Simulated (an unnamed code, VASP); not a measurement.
# GaN in two plane-wave programs

Wanted: the spread between two codes on one cell, functional and k mesh. The cell is taken from a series of runs on this material, whose earlier steps may have relaxed, scaled, displaced or heated it; both programs get it as it stands.

Program: the unnamed code. Level of theory: plane waves, with VASP 6.6.1 beside it; LDA and r2SCAN. Results are calculated unless marked as measured.

## (1) Set-up

It takes space group F-43m (No. 216, cubic). Conventional cell: a = 4.455 Å, b = 4.455 Å, c = 4.455 Å, α = 90.00°, β = 90.00°, γ = 90.00°. Nearest to Ga lie 4 N at 1.93 Å. Nearest to N lie 4 Ga at 1.93 Å. Farther neighbours and most contacts between anions are not listed.

Structure file:

```cif
data_structure
_symmetry_space_group_name_H-M 'P 1'
_symmetry_Int_Tables_number 1
_cell_length_a 3.1504
_cell_length_b 3.1504
_cell_length_c 3.1504
_cell_angle_alpha 60.000
_cell_angle_beta 60.000
_cell_angle_gamma 60.000
_cell_volume 22.11
loop_
_atom_site_label
_atom_site_type_symbol
_atom_site_fract_x
_atom_site_fract_y
_atom_site_fract_z
_atom_site_occupancy
Ga1 Ga 0.00000 0.00000 0.00000 1
N2 N 0.25000 0.25000 0.25000 1
```

## (2) VASP: single point, LDA

A single point takes one fixed geometry, so differences don't come from the geometry; what else differs is listed under the comparison.

Lines of VASP's logs that name or quote its potential files are left out.

Input file INCAR:

```
SYSTEM = GaN
PREC = Accurate
ENCUT = 520
EDIFF = 1E-06
NELM = 120
ISMEAR = 0
SIGMA = 0.01
LREAL = .FALSE.
ALGO = Normal
GGA = PW92
NBANDS = 15
LORBIT = 11
LWAVE = .FALSE.
LCHARG = .FALSE.
ISIF = 2
LASPH = .TRUE.
GGA_COMPAT = .FALSE.
EFERMI = MIDGAP
```

Input file POSCAR:

```
GaN
1.0
    0.0000000000      2.2277008339      2.2277008339
    2.2277008339      0.0000000000      2.2277008339
    2.2277008339      2.2277008339      0.0000000000
Ga N
1 1
Direct
    0.0000000000      0.0000000000      0.0000000000
    0.2500000000      0.2500000000      0.2500000000
```

Input file KPOINTS:

```
Automatic mesh
0
Gamma
10 10 10
0 0 0
```

PAW data sets: Ga_d and N (LDA family, release 64).

Started as:

```bash
$ mpirun -np 1 vasp_std
```

Numbers of over 12 decimals in the logs are rounded to 6 here.

The log of the run:

```text
[banner, memory and clock lines left out]
running    1 mpi-ranks, on    1 nodes
 distrk:  each k-point on    1 cores,    1 groups
 distr:  one band on    1 cores,    1 groups

 POSCAR found type information on POSCAR GaN
 POSCAR found :  2 types and       2 ions
|                                                                             |
|               ----> ADVICE to this user running VASP <----                  |
|                                                                             |
|     You enforced a specific xc type in the INCAR file but a different       |
|     [... a line on the potential file left out ...]
|     I HOPE YOU KNOW WHAT YOU ARE DOING!                                     |
|                                                                             |

 LDA part: xc-table for (Slater(with rela. corr.)+PW92), standard interpolation
 POSCAR, INCAR and KPOINTS ok, starting setup
 FFT: planning ... GRIDC
 FFT: planning ... GRID_SOFT
 FFT: planning ... GRID
 WAVECAR not read
 entering main loop
       N       E                     dE             d eps       ncg     rms          rms(c)
DAV:   1     0.789856417094E+02    0.78986E+02   -0.95031E+03  1578   0.216E+03
DAV:   2    -0.105505800151E+02   -0.89536E+02   -0.83476E+02  1620   0.331E+02
DAV:   3    -0.159844376627E+02   -0.54339E+01   -0.54107E+01  1627   0.714E+01
DAV:   4    -0.160409200208E+02   -0.56482E-01   -0.56477E-01  1727   0.767E+00
DAV:   5    -0.160416195351E+02   -0.69951E-03   -0.69951E-03  1704   0.795E-01    0.764E+00
DAV:   6    -0.140077840464E+02    0.20338E+01   -0.52586E+00  2122   0.441E+01    0.269E+00
DAV:   7    -0.139799088610E+02    0.27875E-01   -0.26367E-01  1585   0.637E+00    0.169E+00
DAV:   8    -0.139550145772E+02    0.24894E-01   -0.69119E-02  1676   0.296E+00    0.694E-01
DAV:   9    -0.139518311164E+02    0.31835E-02   -0.12373E-02  1902   0.249E+00    0.197E-01
DAV:  10    -0.139518865300E+02   -0.55414E-04   -0.16257E-03  1801   0.597E-01    0.823E-02
DAV:  11    -0.139518110874E+02    0.75443E-04   -0.24747E-04  2087   0.290E-01    0.106E-02
DAV:  12    -0.139518131633E+02   -0.20759E-05   -0.19564E-05  1634   0.491E-02    0.141E-03
DAV:  13    -0.139518131092E+02    0.54088E-07   -0.49539E-07  1104   0.157E-02
   1 F= -.13951813E+02 E0= -.13951813E+02  d E =0.000000E+00
```

Hardware: 1 MPI rank of AMD EPYC 9R45 (Zen 5), shared host.

From OUTCAR (step 2):

```text
ion  position               nearest neighbor table
   1  0.000  0.000  0.000-   2 1.93   2 1.93   2 1.93   2 1.93
   2  0.250  0.250  0.250-   1 1.93   1 1.93   1 1.93   1 1.93

  LATTYP: Found a face centered cubic cell.
 ALAT       =     4.4554016678

 Subroutine GETGRP returns: Found 24 space group operations
 (whereof 24 operations were pure point group operations)

The static configuration has the point symmetry T_d .

 Found     47 irreducible k-points:

   k-points           NKPTS =     47   k-points in BZ     NKDIM =     47   number of bands    NBANDS=     15

   dimension x,y,z NGX =    24 NGY =   24 NGZ =   24
   dimension x,y,z NGXF=    48 NGYF=   48 NGZF=   48

   ENCUT  =  520.0 eV  38.22 Ry    6.18 a.u.   5.86  5.86  5.86*2*pi/ulx,y,z

   NELECT =      18.0000    total number of electrons

 k-points in reciprocal lattice and weights: Automatic mesh
   0.00000000  0.00000000  0.00000000       0.001
   0.10000000  0.00000000  0.00000000       0.008
   0.20000000  0.00000000  0.00000000       0.008
   0.30000000  0.00000000  0.00000000       0.008
   0.40000000  0.00000000  0.00000000       0.008
   0.50000000  0.00000000  0.00000000       0.004
   0.10000000  0.10000000  0.00000000       0.006
   0.20000000  0.10000000  0.00000000       0.024
   0.30000000  0.10000000  0.00000000       0.024
[...]
-0.30000000  0.40000000  0.20000000       0.024
  -0.30000000  0.50000000  0.20000000       0.012

 average (electrostatic) potential at core
       1 -64.3790       2 -61.6400

 E-fermi :   6.4057

 k-point     1 :       0.0000    0.0000    0.0000
  band No.  band energies     occupation
    ...
      5      -7.8217      2.00000
      6      -7.8217      2.00000
      7       5.4183      2.00000
      8       5.4184      2.00000
      9       5.4184      2.00000
     10       7.3930      0.00000
     11      15.7480      0.00000
     12      15.7480      0.00000
     13      15.7480      0.00000
     14      23.1951      0.00000
    ...

 k-point     2 :       0.1000    0.0000    0.0000
  band No.  band energies     occupation
    ...
      5      -7.8233      2.00000
      6      -7.8233      2.00000
      7       4.3405      2.00000
      8       5.3053      2.00000
      9       5.3053      2.00000
     10       8.2036      0.00000
     11      15.2497      0.00000
     12      15.9194      0.00000
     13      15.9194      0.00000
     14      23.0495      0.00000
    ...

 k-point     3 :       0.2000    0.0000    0.0000
  band No.  band energies     occupation
    ...
      5      -7.8221      2.00000
      6      -7.8221      2.00000
      7       2.4798      2.00000
      8       5.0278      2.00000
      9       5.0278      2.00000
     10       9.2614      0.00000
     11      14.4743      0.00000
     12      16.1942      0.00000
     13      16.1942      0.00000
     14      21.9236      0.00000
    ...

  Total        0.1243168      0.1243168      0.1243168      0.0000000      0.0000000      0.0000000
  in kB        9.0082386      9.0082386      9.0082386      0.0000000      0.0000000      0.0000000
  external PRESSURE =       9.0082386 kB  Pullay stress =       0.0000000 kB

  energy-cutoff  :      520.00
  volume of cell :       22.11
      direct lattice vectors                 reciprocal lattice vectors
     0.000000000  2.227700834  2.227700834    -0.224446655  0.224446655  0.224446655
     2.227700834  0.000000000  2.227700834     0.224446655 -0.224446655  0.224446655
     2.227700834  2.227700834  0.000000000     0.224446655  0.224446655 -0.224446655

 POSITION                                       TOTAL-FORCE (eV/Angst)
 -----------------------------------------------------------------------------------
      0.00000      0.00000      0.00000         0.000000      0.000000      0.000000
      1.11385      1.11385      1.11385        -0.000000     -0.000000     -0.000000
 -----------------------------------------------------------------------------------
    total drift:                                0.000002      0.000002      0.000002

  FREE ENERGIE OF THE ION-ELECTRON SYSTEM (eV)
  ---------------------------------------------------
  free  energy   TOTEN  =       -13.9518131092 eV

  energy  without entropy=      -13.9518131092  energy(sigma->0) =      -13.95181311

 total charge
# of ion       s       p       d       tot
------------------------------------------
    1        0.805   0.952  10.198  11.955
    2        1.209   2.513   0.000   3.722
--------------------------------------------------
tot          2.014   3.465  10.198  15.677

[... 3 further parts left out ...]
```

The run ends at a pressure of 0.90 GPa.

## (3) the unnamed code: single point, LDA

The unnamed code runs on its default PAW (the set named soft_2) files.

The same cell, functional (in two slightly different forms), mesh and smearing now go to the unnamed code, which takes its cutoff from its data sets.

Input file input.yaml:

```yaml
crystal:
  lattice:
    - [0.0, 2.2277008339, 2.2277008339]
    - [2.2277008339, 0.0, 2.2277008339]
    - [2.2277008339, 2.2277008339, 0.0]
  atoms:
    - { symbol: Ga, position: [0.0, 0.0, 0.0] }
    - { symbol: "N", position: [0.25, 0.25, 0.25] }
kpoints:
  mp_grid: { grid: [10, 10, 10] }
  band_path:
    path:
      - [[0.0, 0.0, 0.0], [-0.5, -0.5, 0.0], [-0.375, -0.375, 0.25]]
      - [[-0.375, 0.0, 0.375], [0.0, 0.0, 0.0], [0.0, 0.0, 0.5], [-0.5, -0.25, 0.25], [-0.5, -0.5, 0.0]]
    npoints: 8
hamiltonian:
  xc: lda
scf:
  occupations: { method: gaussian, width: 0.01 }
  n_extra_bands: 8
output:
  eigenvalues: true
  boltztrap: { nscf_kmesh: [24, 24, 24] }
checkpoint:
  read: start.run
  write: ck
  compress: false
  write_wavefunctions: false
  write_every: 100000
```

Started as:

```bash
$ dft run input.yaml --threads 2 --pin off --max-ram 5120MiB --backend cpu --events-out ev --progress --plain --runs-dir out
```

The log of the run:

```text
scf.n_extra_bands = 8 over 9 filled bands (N_el = 18.0): the run solves 17 bands
Engine: dft, aarch64-unknown-linux-gnu
Pseudopotentials: kind: paw
Pseudopotential: Ga, paw, valence charge 13, recommended cutoff 420 eV (normal), Ga.paw
Pseudopotential: N, paw, valence charge 5, recommended cutoff 420 eV (normal), N.paw
Functional definition: SPW92
  exchange = slater_x
  correlation = pw_c
Crystal: 2 atoms, lattice volume = 22.111 Å³
Basis set: ecut = 420 eV, 411 PW (Γ)
Bands: 17, of which v1, the nominal top of the filled ones, is band 9 counted from 1 (8 counted from 0)
Symmetry: 24 space group operations
Space group: F-43m (ITA 216), of the structure as read, at distance tolerance 2.8e-5 Å
k-points: 47 of 1000 (time reversal used)
Non-local potential: Ga, projectors of the file, l = 0: 2, l = 1: 2, l = 2: 3, l = 3: 1
Non-local potential: N, projectors of the file, l = 0: 2, l = 1: 2, l = 2: 1
PAW form: soft (Blöchl's): semilocal exchange-correlation on the pseudo side does not see the compensation charge
PAW frozen core: Ga, regenerated for the run's functional, and the local potential with it (the file was generated under x = pbe(κ = 0.804, μ = 0.219515), c = pbe(β = 0.066725))
PAW frozen core: N, regenerated for the run's functional, and the local potential with it (the file was generated under x = pbe(κ = 0.804, μ = 0.219515), c = pbe(β = 0.066725))
PAW one-centre angular grid: Ga, 590 points (default); XC on 64 Gauss nodes
PAW one-centre angular grid: N, 110 points (default); XC on 64 Gauss nodes
Initial density: read from a saved state, or passed on in memory by an earlier SCF of this step, an earlier step, the calling program or the single point that the run made first
Initial wavefunctions: pseudopotential atomic-orbital guess
Functional: x = slater, c = lda
iter 1 solved again at ethr=1.40e-8 eV; its pass at ethr=3.10e-3 eV (dr2=2.53e-6 eV) is discarded
SCF iter   1: F=—  HF=-4082.083458 eV  |F-HF|=—  |Δ(HF+E_count)|=         —  Δρ=6.78e-8  dr2=7.95e-13  ethr=1.40e-8  ⟨swp⟩=3.0  Hψ=6315  notcnv=0
eigensolver tolerance schedule: the retry pair's looser diagonalisation over-reported the residual by 3182284.82 of it (diagonalisation noise at an unbounded share of the residual, at the tolerance the schedule requests for it); recorded, not acted on — ethr = c·dr2/N_el stays at c = 1.0e-1
preconditioner: auto → none  [insulator: Δε(μ)=1.955 eV  Ē_g=24.467 eV  σ=0.010 eV  W_gap=1.00  n_scr=8 (ndim 8)  ℏωp=33.5 eV  f_vac=0.000  D(μ)=0.00/eV (n_scr^D=0)  ε∞_Penn≈2.9]
iter 2 did not close the SCF: its close was put off for the readings that it lacked (scf_convergence_deferred on its scf_iter line)
SCF iter   2: F=-4082.083458 eV  HF=-4082.083458 eV  |F-HF|=9.09e-13  |Δ(HF+E_count)|=   1.15e-9  Δρ=4.43e-8  dr2=1.66e-13  ethr=1.00e-12  ⟨swp⟩=2.2  Hψ=1225  notcnv=0
iter 3 did not close the SCF: its close was put off for the readings that it lacked (scf_convergence_deferred on its scf_iter line)
SCF iter   3: F=-4082.083458 eV  HF=-4082.083458 eV  |F-HF|=1.36e-12  |Δ(HF+E_count)|=  3.64e-12  Δρ=3.63e-8  dr2=1.15e-13  ethr=1.00e-12  ⟨swp⟩=1.0  Hψ=799  notcnv=0
iter 4 did not close the SCF: its close was put off for the readings that it lacked (scf_convergence_deferred on its scf_iter line)
SCF iter   4: F=-4082.083458 eV  HF=-4082.083458 eV  |F-HF|=4.55e-13  |Δ(HF+E_count)|=  2.73e-12  Δρ=1.36e-8  dr2=2.60e-14  ethr=1.00e-12  ⟨swp⟩=1.0  Hψ=799  notcnv=0
iter 5 did not close the SCF: its close was put off for the readings that it lacked (scf_convergence_deferred on its scf_iter line)
SCF iter   5: F=-4082.083458 eV  HF=-4082.083458 eV  |F-HF|=9.09e-13  |Δ(HF+E_count)|=  9.09e-13  Δρ=4.56e-9  dr2=2.65e-15  ethr=1.00e-12  ⟨swp⟩=1.0  Hψ=799  notcnv=0
SCF iter   6: F=-4082.083458 eV  HF=-4082.083458 eV  |F-HF|=2.73e-12  |Δ(HF+E_count)|=  1.82e-12  Δρ=1.79e-9  dr2=4.16e-16  ethr=1.00e-12  ⟨swp⟩=1.0  Hψ=1786  notcnv=0
SCF 1 converged in 6 iterations: F = -4082.083458 eV  dr2 = 4.16e-16
  greatest PAW one-centre occupation: 0.996 electrons in one spin orbital (limit 2), on the Ga atom at site 0 (counted from 0), in its partial waves of l = 2
NSCF: frozen V_eff on 50 k-points
NSCF: frozen V_eff on 413 k-points
SCF converged after 6 iterations
Free energy (F): -4082.083458 eV
Harris-Foulkes:  -4082.083458 eV  (|F-HF|=2.73e-12)
Internal energy: -4082.083458 eV  (E = F + TS)
E sigma→0 (E₀):  -4082.083458 eV
Fermi energy:    10.794936 eV
--- Per-component energies (eV) ---
  E_band       = -4.655277
  E_kinetic    = 247.963308
  E_local      = -1926.095913  (includes V_loc(G=0)·N_el)
  E_nonlocal   = 477.638856
  E_hartree    = 885.618562
  E_xc         = -128.239802
  E_vxc        = -134.716578  (∫ρ·V_xc dr)
  E_paw        = -2034.957412  (= ΣΔE_a)
  E_vpaw       = -440.682082  (= ΣTr[D̂ρ^β])
  E_aug_tail   = 0.000005  (compensation charges beyond the density's cutoff)
  E_ewald      = -1605.819587
  E_core_change = 1.808524  (= ΣΔE_core)
  E_smearing   = -0.000000  (= −TS)
  E_closure    = 0.000000  (closes the sum)
  Σ components = -4082.083458   (vs F -4082.083458, Δ=0.00e0)
--- Band table (eV; the first three rows and the last of 47) ---
  k-point 0: bands = [... 5 lower, -3.4610, 9.8174, 9.8174, 9.8174, 11.7724, 20.1495, 20.1495, 20.1495, ... 4 higher]
  k-point 1: bands = [... 5 lower, -3.4625, 8.7343, 9.7034, 9.7034, 12.5867, 19.6485, 20.3199, 20.3199, ... 4 higher]
  k-point 2: bands = [... 5 lower, -3.4614, 6.8720, 9.4257, 9.4257, 13.6456, 18.8701, 20.5918, 20.5918, ... 4 higher]
  k-point 46: bands = [... 5 lower, -1.2962, 3.8450, 6.0312, 6.0372, 15.6122, 18.1709, 20.6875, 20.9715, ... 4 higher]
```

Run time: 7.1 s. Hardware: 2 threads of Arm Neoverse V1, shared host.

## (4) Side by side

Known differences besides the potentials themselves: the cutoff is 420 eV in the unnamed code and 520 eV in VASP; VASP's log shows a relativistic correction to its local exchange, the unnamed code's none. Total energies have different zeros and are not compared.

The two programs side by side:

```
              quantity  unnamed  VASP  difference
gap on the k mesh (eV)   1.955  1.975      -0.020
```

A gap on the mesh is an upper bound, since the band edges may lie between its points.

(Part 1 of 2 ends here.)

[Lines on the potential files, build, host, timing and source positions are cut from VASP's logs without a mark.]

[Logs are printed without paths, hosts, clocks, repeated set-up lines and the standing remarks that a program may print on its own settings, such as how far it seeks lower states.]

[Hosts, paths, dates, database ids (printed as entryN), source tags and the programs' standing remarks are cut or masked in the printed files.]

[VASP runs that did not converge can be left out without a line of their own.]
